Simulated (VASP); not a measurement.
# A VASP study of Ba2TeSe (RPBE): structure first, properties next, part 2 of 5

What structure does Ba2TeSe take at this level, and what are its properties? The cell is invented: it takes the structure of a Materials Project entry for TePb2Se (space group 166 there), with some of its atoms replaced by other elements, volume scaled by an estimate. It may not be a known or stable phase.

VASP 6.6.1, plane waves and PAW; the level of theory is named at each step.

So far, gap on the k-mesh (eV): step 2 (rough relaxation of the start cell) 1.86. The relaxed cell has a = 4.933, c = 24.222 Å (conventional setting).

## 3. Full relaxation (RPBE)

Level of this step: RPBE; plane waves and PAW (Ba_sv, Te, Se); invented cell (VASP).

Properties are meant for the cell that this level of theory prefers, so cell and atoms are relaxed first (ISIF = 3) until forces and stress are small; EDIFFG sets the threshold.

Contents of INCAR:

```
SYSTEM = Ba2TeSe
PREC = Accurate
ENCUT = 400
EDIFF = 1E-06
NELM = 100
ISMEAR = 0
SIGMA = 0.05
LREAL = .FALSE.
ALGO = Normal
GGA = RP
NBANDS = 22
LORBIT = 11
LWAVE = .FALSE.
LCHARG = .FALSE.
KPAR = 2
IBRION = 2
NSW = 60
ISIF = 3
EDIFFG = -0.01
```

Contents of POSCAR:

```
Ba2TeSe
1.0
    2.4666814261      1.4241387789      8.0739036633
   -2.4666814261      1.4241387789      8.0739036633
    0.0000000000     -2.8482775577      8.0739036633
Ba Te Se
2 1 1
Direct
    0.7453289299      0.7453289299      0.7453289299
    0.2546710701      0.2546710701      0.2546710701
    0.5000000000      0.5000000000      0.5000000000
    0.0000000000      0.0000000000      0.0000000000
```

Contents of KPOINTS:

```
Automatic mesh
0
Gamma
5 5 5
0 0 0
```

PAW data sets: Ba_sv, Te and Se (PBE family, release 64).

Run with:

```bash
$ mpirun -np 2 vasp_std
```

The program printed:

```text
[banner, memory and clock lines left out]
running    2 mpi-ranks, on    1 nodes
 distrk:  each k-point on    1 cores,    2 groups
 distr:  one band on    1 cores,    1 groups

 POSCAR found type information on POSCAR BaTeSe
 POSCAR found :  3 types and       4 ions
 [... a notice as in an earlier step ...]

 LDA part: xc-table for (Slater+PW92), standard interpolation
 POSCAR, INCAR and KPOINTS ok, starting setup
 FFT: planning ... GRIDC
 FFT: planning ... GRID_SOFT
 FFT: planning ... GRID
 WAVECAR not read
 entering main loop
       N       E                     dE             d eps       ncg     rms          rms(c)
DAV:   1     0.185478629226E+03    0.18548E+03   -0.11286E+04   836   0.985E+02
DAV:   2    -0.299272026421E+01   -0.18847E+03   -0.17889E+03  1092   0.202E+02
DAV:   3    -0.168137660129E+02   -0.13821E+02   -0.13749E+02  1152   0.600E+01
DAV:   4    -0.173356491183E+02   -0.52188E+00   -0.52149E+00  1318   0.101E+01
DAV:   5    -0.173407952917E+02   -0.51462E-02   -0.51456E-02  1070   0.109E+00    0.515E+00
DAV:   6    -0.169155126598E+02    0.42528E+00   -0.96649E-01  1028   0.392E+00    0.345E+00
DAV:   7    -0.169598585183E+02   -0.44346E-01   -0.61662E-01  1204   0.319E+00    0.149E+00
DAV:   8    -0.169881863976E+02   -0.28328E-01   -0.77998E-02  1048   0.140E+00    0.327E-01
DAV:   9    -0.169953573051E+02   -0.71709E-02   -0.10855E-02  1040   0.616E-01    0.146E-01
DAV:  10    -0.169988259939E+02   -0.34687E-02   -0.40246E-03  1022   0.322E-01    0.743E-02
DAV:  11    -0.169999003764E+02   -0.10744E-02   -0.21059E-03  1022   0.225E-01    0.281E-02
DAV:  12    -0.169999396735E+02   -0.39297E-04   -0.14319E-04  1240   0.519E-02    0.127E-02
DAV:  13    -0.169999553916E+02   -0.15718E-04   -0.43769E-05  1034   0.315E-02    0.610E-03
DAV:  14    -0.169999566509E+02   -0.12593E-05   -0.33066E-06   936   0.806E-03    0.372E-03
DAV:  15    -0.169999571561E+02   -0.50524E-06   -0.43803E-07   730   0.447E-03
   1 F= -.16999957E+02 E0= -.16999957E+02  d E =-.170000E+02
 curvature:   0.00 expect dE= 0.000E+00 dE for cont linesearch  0.000E+00
 trial: gam= 0.00000 g(F)=  0.147E-04 g(S)=  0.159E-04 ort = 0.000E+00 (trialstep = 0.100E+01)
 search vector abs. value=  0.306E-04
 bond charge predicted
       N       E                     dE             d eps       ncg     rms          rms(c)
DAV:   2    -0.169999981002E+02    0.47237E-05   -0.63191E-05  1054   0.451E-02    0.114E-02
DAV:   3    -0.169999945862E+02    0.35139E-05   -0.61655E-06  1046   0.149E-02    0.394E-03
DAV:   4    -0.169999947143E+02   -0.12806E-06   -0.85610E-07   730   0.558E-03
   2 F= -.16999995E+02 E0= -.16999995E+02  d E =-.375581E-04
 trial-energy change:   -0.000038  1 .order   -0.000025   -0.000031   -0.000020
 step:   2.8089(harm=  2.8089)  dis= 0.00167  next Energy=   -17.000000 (dE=-0.429E-04)
 reached required accuracy - stopping structural energy minimisation
```

Run time: 53 s. Hardware: 2 MPI ranks of Intel Xeon 6975P-C (Granite Rapids), shared host; peak memory 0.88 GiB; 1.7 min of CPU time.

OUTCAR, selected parts (step 3):

```text
  LATTYP: Found a trigonal (rhomboedric) cell.
 ALAT       =     8.5615774764
 COS(alpha) =     0.8339845371

The static configuration has the point symmetry D_3d.

 Found     19 irreducible k-points:

   k-points           NKPTS =     19   k-points in BZ     NKDIM =     19   number of bands    NBANDS=     22

   dimension x,y,z NGX =    56 NGY =   56 NGZ =   56
   dimension x,y,z NGXF=   112 NGYF=  112 NGZF=  112

   ENCUT  =  400.0 eV  29.40 Ry    5.42 a.u.  13.96 13.96 13.96*2*pi/ulx,y,z

   NELECT =      32.0000    total number of electrons

 E-fermi :   1.8736

 k-point     1 :       0.0000    0.0000    0.0000
  band No.  band energies     occupation
    ...
     12       0.4628      2.00000
     13       0.4628      2.00000
     14       1.4836      2.00000
     15       1.5960      2.00000
     16       1.5960      2.00000
     17       4.3111      0.00000
     18       4.8099      0.00000
     19       4.8099      0.00000
     20       4.8113      0.00000
     21       5.4038      0.00000
    ...

 k-point     2 :       0.2000   -0.0000   -0.0000
  band No.  band energies     occupation
    ...
     12       0.4437      2.00000
     13       0.5252      2.00000
     14       0.7967      2.00000
     15       1.2119      2.00000
     16       1.3739      2.00000
     17       4.5545      0.00000
     18       4.9748      0.00000
     19       5.4520      0.00000
     20       5.4603      0.00000
     21       5.6613      0.00000
    ...

  Total       -0.0064517     -0.0064517      0.0223790      0.0000000      0.0000000      0.0000000
  in kB       -0.0607509     -0.0607508      0.2107248      0.0000000      0.0000000      0.0000000
  external PRESSURE =       0.0297410 kB  Pullay stress =       0.0000000 kB

  energy-cutoff  :      400.00
  volume of cell :      170.15
      direct lattice vectors                 reciprocal lattice vectors
     2.466126364  1.423818314  8.076328083     0.202747113  0.117056134  0.041272882
    -2.466126364  1.423818314  8.076328083    -0.202747113  0.117056134  0.041272882
     0.000000000 -2.847636628  8.076328083     0.000000000 -0.234112267  0.041272882

 POSITION                                       TOTAL-FORCE (eV/Angst)
 -----------------------------------------------------------------------------------
      0.00000      0.00000     18.05916        -0.000000      0.000000      0.008448
      0.00000      0.00000      6.16983        -0.000000     -0.000000     -0.008448
      0.00000      0.00000     12.11449         0.000000      0.000000     -0.000000
     -2.46613     -1.42382     16.15266        -0.000000      0.000000     -0.000000
 -----------------------------------------------------------------------------------
    total drift:                                0.000000     -0.000000      0.000000

  FREE ENERGIE OF THE ION-ELECTRON SYSTEM (eV)
  ---------------------------------------------------
  free  energy   TOTEN  =       -16.9999947143 eV

  energy  without entropy=      -16.9999947143  energy(sigma->0) =      -16.99999471

 total charge
# of ion       s       p       d       tot
------------------------------------------
    1        2.008   5.625   0.235   7.869
    2        2.008   5.625   0.235   7.869
    3        1.335   2.129   0.003   3.467
    4        1.432   2.421   0.002   3.855
--------------------------------------------------
tot          6.783  15.800   0.475  23.058

[... 2 parts as in an earlier step ...]

[... 7 further parts left out ...]
```

CONTCAR:

```
Ba2TeSe
   1.00000000000000
     2.4661263638166657    1.4238183138157170    8.0763280829188790
    -2.4661263638166657    1.4238183138157170    8.0763280829188790
     0.0000000000000000   -2.8476366275314264    8.0763280829188737
  Ba              Te              Se
     2     1     1
Direct
     0.7453535017897108    0.7453535017897108    0.7453535017897108
     0.2546464982102891    0.2546464982102891    0.2546464982102891
     0.5000000000000000    0.5000000000000000    0.5000000000000000
     0.0000000000000000    1.0000000000000000    1.0000000000000000
```

Little changed from the start: no atom moved by 0.005 Å and no cell edge by 0.1 %.

This step gave:

| Quantity | Value |
| --- | --- |
| irreducible k-points | 19 |
| free energy (TOTEN) | -17.00 eV |
| Fermi energy | 1.874 eV |
| pressure | 0.002974 GPa |
| conduction bottom at k | -0.4, -0.4, 0.2 |
| least direct gap at k | -0.4, -0.4, 0.2 |
| SCF cycles over all ionic steps | 19 |
| gap on the k-mesh | 1.951 eV |
| least direct gap on the k-mesh | 2.276 eV |

It ends with a largest force of 0.008 eV/Å and a pressure of 0.00 GPa.

## 4. Single point with fields (RPBE)

The relaxed cell gets a fresh self-consistent run, on a basis set for its own volume, to fix the density and to check the remaining stress.

Edit INCAR of step 3 so:

```diff
@@ -13,7 +13,5 @@
 LWAVE = .FALSE.
-LCHARG = .FALSE.
-KPAR = 2
-IBRION = 2
-NSW = 60
-ISIF = 3
-EDIFFG = -0.01
+LCHARG = .TRUE.
+ISIF = 2
+LELF = .TRUE.
+LVHAR = .TRUE.
```

Contents of POSCAR:

```
Ba2TeSe
1.0
    2.4661263638      1.4238183138      8.0763280829
   -2.4661263638      1.4238183138      8.0763280829
    0.0000000000     -2.8476366275      8.0763280829
Ba Te Se
2 1 1
Direct
    0.7453535018      0.7453535018      0.7453535018
    0.2546464982      0.2546464982      0.2546464982
    0.5000000000      0.5000000000      0.5000000000
    0.0000000000      0.0000000000      0.0000000000
```

KPOINTS is that of step 3.

Run with:

```bash
$ mpirun -np 2 vasp_std
```

The program printed:

```text
[banner, memory and clock lines left out]
running    2 mpi-ranks, on    1 nodes
 distrk:  each k-point on    2 cores,    1 groups
 distr:  one band on    1 cores,    2 groups

 POSCAR found type information on POSCAR BaTeSe
 POSCAR found :  3 types and       4 ions
 [... a notice as in an earlier step ...]

 LDA part: xc-table for (Slater+PW92), standard interpolation
 POSCAR, INCAR and KPOINTS ok, starting setup
 FFT: planning ... GRIDC
 FFT: planning ... GRID_SOFT
 FFT: planning ... GRID
 WAVECAR not read
 entering main loop
       N       E                     dE             d eps       ncg     rms          rms(c)
DAV:   1     0.191360387109E+03    0.19136E+03   -0.11213E+04   836   0.984E+02
DAV:   2    -0.288164793142E+01   -0.19424E+03   -0.18543E+03  1094   0.209E+02
DAV:   3    -0.168171742829E+02   -0.13936E+02   -0.13858E+02  1146   0.605E+01
DAV:   4    -0.173364985788E+02   -0.51932E+00   -0.51886E+00  1338   0.100E+01
DAV:   5    -0.173407998436E+02   -0.43013E-02   -0.43009E-02  1046   0.103E+00    0.515E+00
DAV:   6    -0.169156261767E+02    0.42517E+00   -0.96665E-01  1034   0.391E+00    0.345E+00
DAV:   7    -0.169599509804E+02   -0.44325E-01   -0.61679E-01  1216   0.319E+00    0.149E+00
DAV:   8    -0.169881648329E+02   -0.28214E-01   -0.77681E-02  1030   0.139E+00    0.327E-01
DAV:   9    -0.169953816828E+02   -0.72168E-02   -0.10732E-02  1040   0.612E-01    0.146E-01
DAV:  10    -0.169988762378E+02   -0.34946E-02   -0.40623E-03  1028   0.324E-01    0.738E-02
DAV:  11    -0.169999353085E+02   -0.10591E-02   -0.20666E-03  1028   0.223E-01    0.284E-02
DAV:  12    -0.169999759428E+02   -0.40634E-04   -0.14555E-04  1240   0.525E-02    0.123E-02
DAV:  13    -0.169999906616E+02   -0.14719E-04   -0.40616E-05  1034   0.305E-02    0.605E-03
DAV:  14    -0.169999919081E+02   -0.12465E-05   -0.32952E-06   928   0.806E-03    0.366E-03
DAV:  15    -0.169999923883E+02   -0.48017E-06   -0.40908E-07   718   0.432E-03
   1 F= -.16999992E+02 E0= -.16999992E+02  d E =-.201746E-16
```

The job ended after 37 s (2 MPI ranks; peak memory 0.61 GiB; 72 s of CPU time).

Parts of OUTCAR (step 4):

```text
  LATTYP: Found a trigonal (rhomboedric) cell.
 ALAT       =     8.5636506897
 COS(alpha) =     0.8341395806

The static configuration has the point symmetry D_3d.

 Found     19 irreducible k-points:

   ENCUT  =  400.0 eV  29.40 Ry    5.42 a.u.  13.97 13.97 13.97*2*pi/ulx,y,z

   NELECT =      32.0000    total number of electrons

 E-fermi :   1.8733

 k-point     1 :       0.0000    0.0000    0.0000
  band No.  band energies     occupation
    ...
     12       0.4630      2.00000
     13       0.4630      2.00000
     14       1.4837      2.00000
     15       1.5961      2.00000
     16       1.5961      2.00000
     17       4.3110      0.00000
     18       4.8099      0.00000
     19       4.8099      0.00000
     20       4.8114      0.00000
     21       5.4038      0.00000
    ...

 k-point     2 :       0.2000    0.0000    0.0000
  band No.  band energies     occupation
    ...
     12       0.4438      2.00000
     13       0.5254      2.00000
     14       0.7968      2.00000
     15       1.2120      2.00000
     16       1.3740      2.00000
     17       4.5544      0.00000
     18       4.9747      0.00000
     19       5.4521      0.00000
     20       5.4603      0.00000
     21       5.6612      0.00000
    ...

  Total       -0.0088939     -0.0088939      0.0201261      0.0000000      0.0000000      0.0000000
  in kB       -0.0837466     -0.0837465      0.1895110      0.0000000      0.0000000      0.0000000
  external PRESSURE =       0.0073393 kB  Pullay stress =       0.0000000 kB

 POSITION                                       TOTAL-FORCE (eV/Angst)
 -----------------------------------------------------------------------------------
      0.00000      0.00000     18.05916         0.000000      0.000000      0.008691
      0.00000      0.00000      6.16983         0.000000     -0.000000     -0.008691
      0.00000      0.00000     12.11449        -0.000000      0.000000      0.000000
      0.00000      0.00000      0.00000         0.000000     -0.000000      0.000000
 -----------------------------------------------------------------------------------
    total drift:                               -0.000000     -0.000000      0.000000

  FREE ENERGIE OF THE ION-ELECTRON SYSTEM (eV)
  ---------------------------------------------------
  free  energy   TOTEN  =       -16.9999923883 eV

  energy  without entropy=      -16.9999923883  energy(sigma->0) =      -16.99999239

 total charge
# of ion       s       p       d       tot
------------------------------------------
    1        2.008   5.625   0.235   7.869
    2        2.008   5.625   0.235   7.869
    3        1.335   2.129   0.003   3.466
    4        1.432   2.421   0.002   3.855
--------------------------------------------------
tot          6.783  15.800   0.475  23.058

[... 5 parts as in an earlier step ...]

[... 6 further parts left out ...]
```

This step gave:

* SCF cycles: 15
* Fermi energy: 1.873 eV
* pressure: 7.34e-4 GPa

Valence electrons inside each PAW sphere by angular momentum. Sphere charges, by row:

| atom | s (e) | p (e) | d (e) | tot (e) |
| --- | --- | --- | --- | --- |
| Ba1 | 2.008 | 5.625 | 0.235 | 7.869 |
| Ba2 | 2.008 | 5.625 | 0.235 | 7.869 |
| Te3 | 1.335 | 2.129 | 0.003 | 3.466 |
| Se4 | 1.432 | 2.421 | 0.002 | 3.855 |

Valence density in the ac plane of the cell as run, not the conventional one, at fractional y = 0.000, with atoms of Se within 0.2 Å of it. It is the smooth field of the valence electrons, not physical close to the nuclei.

Ten even steps from '_' (-0.02 e/Å³) to '@' (0.83 e/Å³), each cell a mean:
```
..::%%##--..____________________________..--##%%
%%**##@@**::..____________________________..--##
##@@@@@@%%==::..____..______________________..--
--++%%@@%%++--..............__________________..
..::==****++--::......::::::....________________
__....::--==--::......::--==::....______________
____....::::::::......::--++++--....____________
______..............__..::==****--::..__________
______............______..::++##**--....________
______..........__________..::++**++--..________
______....::::....__________..::====--::..______
________..--==--::..__________..::----::..______
________..::==++++--..__________....::::..______
__________..--++**++--..________..........______
__________....--**##++::..____............______
____________....--++**==::..........::......____
______________....--====--........::----::....__
________________....::----::......::==++++--::..
..__________________....::........::==##%%##++::
--..____________________............--##@@@@@@**
##==..____________________________..::++@@@@%%@@
%%%%==..____________________________..::**@@++::
__##%%--..____________________________..--##%%..
```
Columns run along a (8.6 Å), rows up along c (8.6 Å). Atoms in or near the plane, at fractional coordinates: Se at (0.00, 0.00).

ELF in the ac plane of the cell as run, not the conventional one, at fractional y = 0.000, with atoms of Se within 0.2 Å of it. It is the smooth field of the valence electrons, not physical close to the nuclei.

Ten even steps from '_' (0.01) to '@' (0.86), each cell a mean:
```
++**@@@@@@++..________________________::##@@@@%%
@@##%%@@@@%%--__________________________--##@@@@
@@@@@@@@@@@@**::______________..__________--##@@
%%@@@@@@@@@@%%==..__::::..______....________--**
++##@@@@@@@@@@**::__::++++--..__......________::
..--**%%@@@@@@%%==....++####==..__......________
____..--**##%%%%**..__--##@@%%++::__......______
________..--++****--__..++%%@@%%**::__....______
____________..::----..__..**@@@@%%++..__________
______..::::..____....____::**%%@@%%++..________
______..--++++--..__________..++%%%%##--________
________::**####++..__________..--****==..______
__________==##@@%%**::____________::--==::______
__________..++%%@@@@**::____..::..__......______
______..____..++%%@@@@**..__..==++==::..________
______......__..++%%@@%%==....==######==::______
________......__..==##%%**--__::##%%@@%%##++::__
..________......__..--****==....++%%@@@@@@@@##==
**--________......____::----..__::##@@@@@@@@@@%%
@@##--..______....______......__..++@@@@@@@@@@@@
@@@@##==__________________________::##@@@@@@%%@@
%%@@@@##--__________________________==%%@@@@##**
++%%@@@@##::________________________..**@@@@%%++
```
Columns run along a (8.6 Å), rows up along c (8.6 Å). Atoms in or near the plane, at fractional coordinates: Se at (0.00, 0.00).

Electrostatic potential energy in the ac plane of the cell as run, not the conventional one, at fractional y = 0.000, with atoms of Se within 0.2 Å of it. With pseudopotentials it is smooth inside the atoms' cores, unlike the true potential.

Ten even steps from '0' (-39 eV) to '9' (4 eV), each cell a mean:
```
320599999999999999999950
000179999999999999999995
610048999989999999999999
974248999888899999999999
998778999987788999999999
999999999987777899999999
999999999998777789999999
999999999998776778999999
999889999999877677899999
999888899999987767789999
999887788999998777789999
999987777899999887788999
999988777789999998888999
999998776778999999988899
999999877677899999999999
999999987767889999999999
999999998777789999999999
999999999887788999888999
999999999998888999875689
999999999999888999971026
589999999999999999983000
048999999999999999996101
404999999999999999999503
```
Columns run along a (8.6 Å; values clipped at the 3rd and 97th percentile), rows up along c (8.6 Å). Atoms in or near the plane, at fractional coordinates: Se at (0.00, 0.00).

In this run the pressure is 0.00 GPa, small enough to go on.

(Continued in part 3 of 5.)

[Lines on the potential files, build, host, timing and source positions are cut from VASP's logs without a mark.]

[Logs are printed without paths, hosts, clocks, repeated set-up lines and the standing remarks that a program may print on its own settings, such as how far it seeks lower states.]

[Hosts, paths, dates, database ids (printed as entryN), source tags and the programs' standing remarks are cut or masked in the printed files.]

[A measured line is paired with the nearest computed mode of its activity, which favours agreement.]

[In band tables of VASP the shares of atoms and orbitals are scaled to a sum of 1 inside the atoms' spheres.]
